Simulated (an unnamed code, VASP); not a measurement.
## MoSe2 in two plane-wave programs

Aim: how closely do two programs agree when they are given the same cell, functional and k mesh? The cell is taken from a series of runs on this material, whose earlier steps may have relaxed, scaled, displaced or heated it; both programs get it as it stands.

Method: plane waves, with VASP 6.6.1 beside it; PBE with D3(BJ), in the unnamed code.

### Step 1. Starting point

The structure is hexagonal, space group P6_3/mmc (No. 194). The conventional cell has a = 3.295 Å, b = 3.295 Å, c = 13.092 Å, α = 90.00°, β = 90.00°, γ = 120.00°. Se has 3 Mo at 2.53 Å nearest. Mo has 6 Se at 2.53 Å nearest. Farther neighbours and most contacts between anions are not listed.

Structure file:

```cif
data_structure
_symmetry_space_group_name_H-M 'P6_3/mmc'
_symmetry_Int_Tables_number 194
_cell_length_a 3.2954
_cell_length_b 3.2954
_cell_length_c 13.0915
_cell_angle_alpha 90.000
_cell_angle_beta 90.000
_cell_angle_gamma 120.000
_cell_volume 123.13
loop_
_atom_site_label
_atom_site_type_symbol
_atom_site_symmetry_multiplicity
_atom_site_Wyckoff_symbol
_atom_site_fract_x
_atom_site_fract_y
_atom_site_fract_z
_atom_site_occupancy
Se1 Se 4 f 0.33333 0.66667 0.62229 1
Mo1 Mo 2 c 0.33333 0.66667 0.25000 1
```

### Step 2. VASP: zone-centre phonons, PBE with D3(BJ)

Second derivatives magnify differences that forces hide, and they need a tight electronic threshold.

Lines of VASP's logs that name or quote its potential files are left out.

The input, INCAR:

```
SYSTEM = MoSe2
PREC = Accurate
ENCUT = 500
EDIFF = 1E-08
NELM = 120
ISMEAR = 0
SIGMA = 0.01
LREAL = .FALSE.
ALGO = Normal
GGA = PE
IVDW = 12
NBANDS = 32
LASPH = .TRUE.
LORBIT = 11
LWAVE = .FALSE.
LCHARG = .FALSE.
ISIF = 2
IBRION = 6
NFREE = 2
POTIM = 0.015
NSW = 1
GGA_COMPAT = .FALSE.
EFERMI = MIDGAP
KPAR = 2
```

The input, POSCAR:

```
MoSe2
1.0
    3.2954373516      0.0000000000      0.0000000000
   -1.6477186758      2.8539324631      0.0000000000
    0.0000000000      0.0000000000     13.0915138306
Se Mo
4 2
Direct
    0.3333333333      0.6666666667      0.6222852496
    0.6666666667      0.3333333333      0.1222852496
    0.3333333333      0.6666666667      0.8777147504
    0.6666666667      0.3333333333      0.3777147504
    0.3333333333      0.6666666667      0.2500000000
    0.6666666667      0.3333333333      0.7500000000
```

The input, KPOINTS:

```
Automatic mesh
0
Gamma
12 12 3
0 0 0
```

The projector-augmented-wave data sets are Se and Mo_sv (PBE family, release 64).

Run with:

```sh
> mpirun -np 2 vasp_std
```

Numbers of over 12 decimals in the logs are rounded to 6 here.

Output:

```text
[banner, memory and clock lines left out]
running    2 mpi-ranks, on    1 nodes
 distrk:  each k-point on    1 cores,    2 groups
 distr:  one band on    1 cores,    1 groups

 POSCAR found type information on POSCAR SeMo
 POSCAR found :  2 types and       6 ions
 LDA part: xc-table for (Slater+PW92), standard interpolation
 POSCAR, INCAR and KPOINTS ok, starting setup
 FFT: planning ... GRIDC
 FFT: planning ... GRID_SOFT
 FFT: planning ... GRID
 WAVECAR not read
 entering main loop
       N       E                     dE             d eps       ncg     rms          rms(c)
DAV:   1     0.429362457175E+03    0.42936E+03   -0.28438E+04  2744   0.147E+03
DAV:   2    -0.186607575871E+02   -0.44802E+03   -0.43655E+03  3024   0.368E+02
DAV:   3    -0.414190515185E+02   -0.22758E+02   -0.22536E+02  3048   0.723E+01
DAV:   4    -0.418762031787E+02   -0.45715E+00   -0.45568E+00  2952   0.990E+00
DAV:   5    -0.418869261952E+02   -0.10723E-01   -0.10708E-01  3160   0.133E+00    0.247E+01
DAV:   6    -0.406685869668E+02    0.12183E+01   -0.14649E+01  2624   0.203E+01    0.749E+00
DAV:   7    -0.402686508526E+02    0.39994E+00   -0.94610E+00  2712   0.143E+01    0.658E+00
DAV:   8    -0.398996526162E+02    0.36900E+00   -0.13839E+00  3048   0.621E+00    0.172E+00
DAV:   9    -0.399038071973E+02   -0.41546E-02   -0.13487E-01  3120   0.181E+00    0.979E-01
DAV:  10    -0.398990563939E+02    0.47508E-02   -0.28076E-02  3064   0.982E-01    0.139E-01
DAV:  11    -0.398993246394E+02   -0.26825E-03   -0.10361E-03  2960   0.175E-01    0.580E-02
DAV:  12    -0.398993167007E+02    0.79387E-05   -0.27413E-04  3120   0.948E-02    0.155E-02
DAV:  13    -0.398993356935E+02   -0.18993E-04   -0.45277E-05  2848   0.353E-02    0.144E-02
DAV:  14    -0.398993364872E+02   -0.79374E-06   -0.96337E-06  3200   0.167E-02    0.200E-03
DAV:  15    -0.398993365863E+02   -0.99155E-07   -0.38037E-07  2648   0.286E-03    0.277E-03
DAV:  16    -0.398993365812E+02    0.51141E-08   -0.13024E-07  2824   0.185E-03    0.395E-04
DAV:  17    -0.398993365758E+02    0.54497E-08   -0.66383E-09  2032   0.415E-04
   1 F= -.42662798E+02 E0= -.42662798E+02  d E =0.000000E+00
[... from here on, the cycles between the ionic steps are left out ...]
   2 F= -.42661868E+02 E0= -.42661868E+02  d E =0.000000E+00
   3 F= -.42661868E+02 E0= -.42661868E+02  d E =0.000000E+00
   4 F= -.42660545E+02 E0= -.42660545E+02  d E =0.000000E+00
   5 F= -.42661687E+02 E0= -.42661687E+02  d E =0.000000E+00
   6 F= -.42660851E+02 E0= -.42660851E+02  d E =0.000000E+00
   7 F= -.42660851E+02 E0= -.42660851E+02  d E =0.000000E+00
   8 F= -.42659837E+02 E0= -.42659837E+02  d E =0.000000E+00
 Finite differences progress:
  Degree of freedom:   4/  4
  Displacement:        1/  2
  Total:               7/  8
 bond charge predicted
       N       E                     dE             d eps       ncg     rms          rms(c)
DAV:   1    -0.398830606576E+02    0.13310E-01   -0.54932E+00  3200   0.156E+01    0.326E-01
DAV:   2    -0.398966688692E+02   -0.13608E-01   -0.14451E-01  3704   0.235E+00    0.130E-01
DAV:   3    -0.398963512712E+02    0.31760E-03   -0.18897E-03  4064   0.273E-01    0.712E-02
DAV:   4    -0.398963642398E+02   -0.12969E-04   -0.74619E-04  3976   0.136E-01    0.370E-02
DAV:   5    -0.398963679476E+02   -0.37078E-05   -0.85565E-05  4024   0.514E-02    0.252E-02
DAV:   6    -0.398963697712E+02   -0.18236E-05   -0.13971E-05  4144   0.227E-02    0.122E-02
DAV:   7    -0.398963702521E+02   -0.48089E-06   -0.38270E-06  4128   0.110E-02    0.352E-03
DAV:   8    -0.398963701915E+02    0.60562E-07   -0.12291E-06  4048   0.633E-03    0.114E-03
DAV:   9    -0.398963701952E+02   -0.36471E-08   -0.97744E-08  3728   0.178E-03
   9 F= -.42659837E+02 E0= -.42659837E+02  d E =0.000000E+00
 Finite differences progress:
  Degree of freedom:   4/  4
  Displacement:        2/  2
  Total:               8/  8
```

Parts of OUTCAR (step 2):

```text
ion  position               nearest neighbor table
   1  0.333  0.667  0.622-   6 2.53   6 2.53   6 2.53
   2  0.667  0.333  0.122-   5 2.53   5 2.53   5 2.53
   3  0.333  0.667  0.878-   6 2.53   6 2.53   6 2.53
   4  0.667  0.333  0.378-   5 2.53   5 2.53   5 2.53
   5  0.333  0.667  0.250-   2 2.53   4 2.53   2 2.53   4 2.53   2 2.53   4 2.53
   6  0.667  0.333  0.750-   1 2.53   3 2.53   1 2.53   3 2.53   1 2.53   3 2.53

  LATTYP: Found a hexagonal cell.
 ALAT       =     3.2954373516
 C/A-ratio  =     3.9726180272

 Subroutine GETGRP returns: Found 24 space group operations
 (whereof 12 operations were pure point group operations)

The static configuration has the point symmetry D_3d.
 The point group associated with its full space group is D_6h.

 Found     38 irreducible k-points:

   k-points           NKPTS =     38   k-points in BZ     NKDIM =     38   number of bands    NBANDS=     32

   dimension x,y,z NGX =    24 NGY =   24 NGZ =   96
   dimension x,y,z NGXF=    48 NGYF=   48 NGZF=  192

   ENCUT  =  500.0 eV  36.75 Ry    6.06 a.u.   6.01  6.01 23.87*2*pi/ulx,y,z

   NELECT =      52.0000    total number of electrons

 k-points in reciprocal lattice and weights: Automatic mesh
   0.00000000  0.00000000  0.00000000       0.002
   0.08333333  0.00000000  0.00000000       0.014
   0.16666667  0.00000000  0.00000000       0.014
   0.25000000  0.00000000  0.00000000       0.014
   0.33333333  0.00000000  0.00000000       0.014
   0.41666667 -0.00000000  0.00000000       0.014
   0.50000000  0.00000000  0.00000000       0.007
   0.08333333  0.08333333  0.00000000       0.014
   0.16666667  0.08333333  0.00000000       0.028
[...]
0.33333333  0.25000000  0.33333333       0.056
   0.33333333  0.33333333  0.33333333       0.009

 Edisp (eV)   -2.76347

 average (electrostatic) potential at core
       1 -52.2391       2 -52.2374       3 -52.2366       4 -52.2389       5 -75.6960
       6 -75.6960

 E-fermi :   6.6491

 k-point     1 :       0.0000    0.0000    0.0000
  band No.  band energies     occupation
    ...
     22       4.7631      2.00000
     23       4.7631      2.00000
     24       5.1569      2.00000
     25       5.3552      2.00000
     26       6.1968      2.00000
     27       8.7134      0.00000
     28       8.7134      0.00000
     29       8.7734      0.00000
     30       8.7734      0.00000
     31       8.8977      0.00000
    ...

 k-point     2 :       0.0833    0.0000    0.0000
  band No.  band energies     occupation
    ...
     22       4.6084      2.00000
     23       4.7600      2.00000
     24       5.1818      2.00000
     25       5.5498      2.00000
     26       6.0492      2.00000
     27       8.4825      0.00000
     28       8.5108      0.00000
     29       8.5808      0.00000
     30       8.6836      0.00000
     31       8.7263      0.00000
    ...

 k-point     3 :       0.1667    0.0000    0.0000
  band No.  band energies     occupation
    ...
     22       4.2478      2.00000
     23       4.5997      2.00000
     24       5.1775      2.00000
     25       5.4042      2.00000
     26       5.6072      2.00000
     27       7.7986      0.00000
     28       8.1471      0.00000
     29       8.3442      0.00000
     30       8.3743      0.00000
     31       8.5147      0.00000
    ...

  FREE ENERGIE OF THE ION-ELECTRON SYSTEM (eV)
  ---------------------------------------------------
  free  energy   TOTEN  =       -42.6598370787 eV

  energy  without entropy=      -42.6598370787  energy(sigma->0) =      -42.65983708

 Eigenvectors and eigenvalues of the dynamical matrix
 ----------------------------------------------------

   1 f  =   10.428124 THz    65.521834 2PiTHz  347.844765 cm-1    43.127235 meV
             X         Y         Z           dx          dy          dz
     -0.000000  1.902622  8.146656    -0.000000   -0.000000    0.309082
      1.647719  0.951311  1.600899    -0.000000   -0.000000   -0.309082
     -0.000000  1.902622 11.490615    -0.000000   -0.000000    0.309082
      1.647719  0.951311  4.944858    -0.000000   -0.000000   -0.309082
     -0.000000  1.902622  3.272878     0.000000   -0.000000    0.555820
      1.647719  0.951311  9.818635     0.000000    0.000000   -0.555820

   2 f  =   10.339693 THz    64.966209 2PiTHz  344.895046 cm-1    42.761517 meV
             X         Y         Z           dx          dy          dz
     -0.000000  1.902622  8.146656    -0.000000    0.000000   -0.307406
      1.647719  0.951311  1.600899    -0.000000    0.000000   -0.307406
     -0.000000  1.902622 11.490615    -0.000000    0.000000   -0.307406
      1.647719  0.951311  4.944858    -0.000000    0.000000   -0.307406
     -0.000000  1.902622  3.272878     0.000000    0.000000    0.557677
      1.647719  0.951311  9.818635     0.000000   -0.000000    0.557677

   3 f  =    8.406260 THz    52.818090 2PiTHz  280.402655 cm-1    34.765483 meV
             X         Y         Z           dx          dy          dz
     -0.000000  1.902622  8.146656    -0.000001    0.307286   -0.000000
      1.647719  0.951311  1.600899    -0.000001    0.307286    0.000000
     -0.000000  1.902622 11.490615    -0.000001    0.307286    0.000000
      1.647719  0.951311  4.944858    -0.000001    0.307286    0.000000
     -0.000000  1.902622  3.272878     0.000002   -0.557809    0.000000
      1.647719  0.951311  9.818635     0.000002   -0.557809   -0.000000

   4 f  =    8.406260 THz    52.818090 2PiTHz  280.402655 cm-1    34.765483 meV
             X         Y         Z           dx          dy          dz
     -0.000000  1.902622  8.146656     0.307286    0.000001    0.000000
      1.647719  0.951311  1.600899     0.307286    0.000001   -0.000000
     -0.000000  1.902622 11.490615     0.307286    0.000001   -0.000000
      1.647719  0.951311  4.944858     0.307286    0.000001    0.000000
     -0.000000  1.902622  3.272878    -0.557809   -0.000002    0.000000
      1.647719  0.951311  9.818635    -0.557809   -0.000002    0.000000

   5 f  =    8.403019 THz    52.797728 2PiTHz  280.294557 cm-1    34.752080 meV
             X         Y         Z           dx          dy          dz
     -0.000000  1.902622  8.146656    -0.000002    0.306913   -0.000000
      1.647719  0.951311  1.600899     0.000002   -0.306913   -0.000000
     -0.000000  1.902622 11.490615    -0.000002    0.306913    0.000000
      1.647719  0.951311  4.944858     0.000002   -0.306913   -0.000000
     -0.000000  1.902622  3.272878    -0.000003    0.558220    0.000000
      1.647719  0.951311  9.818635     0.000003   -0.558220   -0.000000

   6 f  =    8.403019 THz    52.797728 2PiTHz  280.294557 cm-1    34.752080 meV
             X         Y         Z           dx          dy          dz
     -0.000000  1.902622  8.146656    -0.306913   -0.000002    0.000000
      1.647719  0.951311  1.600899     0.306913    0.000002    0.000000
     -0.000000  1.902622 11.490615    -0.306913   -0.000002   -0.000000
      1.647719  0.951311  4.944858     0.306913    0.000002   -0.000000
     -0.000000  1.902622  3.272878    -0.558220   -0.000003   -0.000000
      1.647719  0.951311  9.818635     0.558220    0.000003   -0.000000

   7 f  =    7.212401 THz    45.316854 2PiTHz  240.579813 cm-1    29.828082 meV
             X         Y         Z           dx          dy          dz
     -0.000000  1.902622  8.146656    -0.000000    0.000000    0.500000
      1.647719  0.951311  1.600899    -0.000000   -0.000000    0.500000
     -0.000000  1.902622 11.490615     0.000000    0.000000   -0.500000
      1.647719  0.951311  4.944858    -0.000000   -0.000000   -0.500000
     -0.000000  1.902622  3.272878     0.000000    0.000000    0.000000
      1.647719  0.951311  9.818635    -0.000000   -0.000000    0.000000

   8 f  =    7.103253 THz    44.631055 2PiTHz  236.939016 cm-1    29.376681 meV
             X         Y         Z           dx          dy          dz
     -0.000000  1.902622  8.146656     0.000000    0.000000    0.500000
      1.647719  0.951311  1.600899    -0.000000   -0.000000   -0.500000
     -0.000000  1.902622 11.490615    -0.000000    0.000000   -0.500000
      1.647719  0.951311  4.944858    -0.000000   -0.000000    0.500000
     -0.000000  1.902622  3.272878     0.000000   -0.000000   -0.000000
      1.647719  0.951311  9.818635     0.000000   -0.000000    0.000000

   9 f  =    4.960073 THz    31.165056 2PiTHz  165.450217 cm-1    20.513203 meV
             X         Y         Z           dx          dy          dz
     -0.000000  1.902622  8.146656     0.000000    0.500000    0.000000
      1.647719  0.951311  1.600899     0.000000    0.500000    0.000000
     -0.000000  1.902622 11.490615    -0.000000   -0.500000   -0.000000
      1.647719  0.951311  4.944858    -0.000000   -0.500000   -0.000000
     -0.000000  1.902622  3.272878     0.000000   -0.000000   -0.000000
      1.647719  0.951311  9.818635    -0.000000   -0.000000    0.000000

  10 f  =    4.960073 THz    31.165056 2PiTHz  165.450217 cm-1    20.513203 meV
             X         Y         Z           dx          dy          dz
     -0.000000  1.902622  8.146656    -0.500000    0.000000    0.000000
      1.647719  0.951311  1.600899    -0.500000    0.000000   -0.000000
     -0.000000  1.902622 11.490615     0.500000   -0.000000   -0.000000
      1.647719  0.951311  4.944858     0.500000   -0.000000    0.000000
     -0.000000  1.902622  3.272878     0.000000   -0.000000    0.000000
      1.647719  0.951311  9.818635     0.000000    0.000000   -0.000000

  11 f  =    4.919946 THz    30.912929 2PiTHz  164.111717 cm-1    20.347251 meV
             X         Y         Z           dx          dy          dz
     -0.000000  1.902622  8.146656    -0.000002    0.500000    0.000000
      1.647719  0.951311  1.600899     0.000002   -0.500000   -0.000000
     -0.000000  1.902622 11.490615     0.000002   -0.500000   -0.000000
      1.647719  0.951311  4.944858    -0.000002    0.500000    0.000000
     -0.000000  1.902622  3.272878    -0.000000    0.000000    0.000000
      1.647719  0.951311  9.818635     0.000000   -0.000000   -0.000000

  12 f  =    4.919946 THz    30.912929 2PiTHz  164.111717 cm-1    20.347251 meV
             X         Y         Z           dx          dy          dz
     -0.000000  1.902622  8.146656    -0.500000   -0.000002   -0.000000
      1.647719  0.951311  1.600899     0.500000    0.000002   -0.000000
     -0.000000  1.902622 11.490615     0.500000    0.000002    0.000000
      1.647719  0.951311  4.944858    -0.500000   -0.000002    0.000000
     -0.000000  1.902622  3.272878    -0.000000    0.000000   -0.000000
      1.647719  0.951311  9.818635     0.000000   -0.000000    0.000000

  13 f  =    1.108114 THz     6.962487 2PiTHz   36.962710 cm-1     4.582790 meV
             X         Y         Z           dx          dy          dz
     -0.000000  1.902622  8.146656     0.000000    0.000000    0.393024
      1.647719  0.951311  1.600899    -0.000000   -0.000000   -0.393024
     -0.000000  1.902622 11.490615     0.000000    0.000000    0.393024
      1.647719  0.951311  4.944858    -0.000000   -0.000000   -0.393024
     -0.000000  1.902622  3.272878    -0.000000   -0.000000   -0.437108
      1.647719  0.951311  9.818635     0.000000    0.000000    0.437108
    [... 42 further lines ...]
      1.647719  0.951311  4.944858    -0.120039    0.375721   -0.000000
     -0.000000  1.902622  3.272878    -0.132254    0.413954   -0.000000
      1.647719  0.951311  9.818635    -0.132254    0.413954   -0.000000

 ELASTIC MODULI CONTR FROM IONIC RELAXATION (kBar)
 Direction    XX          YY          ZZ          XY          YZ          ZX
 --------------------------------------------------------------------------------
 XX        -344.9224   -207.5244   -765.6433      0.0000     -0.0000      0.0000
 YY        -207.5244   -344.9224   -765.6433      0.0000     -0.0000     -0.0000
 ZZ        -765.6433   -765.6433  -2122.2303      0.0000     -0.0000      0.0000
 XY           0.0000      0.0000      0.0000    -68.6990      0.0000      0.0000
 YZ           0.0000      0.0000     -0.0000      0.0000  -1053.1803      0.0000
 ZX           0.0000     -0.0000      0.0000     -0.0000      0.0000  -1053.1783
 --------------------------------------------------------------------------------

 total charge
# of ion       s       p       d       tot
------------------------------------------
    1        1.480   2.327   0.063   3.869
    2        1.480   2.327   0.063   3.869
    3        1.480   2.327   0.063   3.869
    4        1.480   2.327   0.063   3.869
    5        2.272   6.183   3.942  12.398
    6        2.272   6.183   3.942  12.398
--------------------------------------------------
tot         10.463  21.673   8.138  40.274

[... 1 further part left out ...]
```

This run has no spin polarisation, so a moment on Mo, if there is one, isn't seen. The last energy, forces, stress and levels in OUTCAR belong to the last displaced cell, not to the cell of POSCAR.

Levels, forces or a CONTCAR printed for this step are those of its last displaced cell, not of the structure at rest.

(Part 1 of 2 ends here.)

[Lines on the potential files, build, host, timing and source positions are cut from VASP's logs without a mark.]

[Logs are printed without paths, hosts, clocks, repeated set-up lines and the standing remarks that a program may print on its own settings, such as how far it seeks lower states.]

[Hosts, paths, dates, database ids (printed as entryN), source tags and the programs' standing remarks are cut or masked in the printed files.]

[VASP runs that did not converge can be left out without a line of their own.]
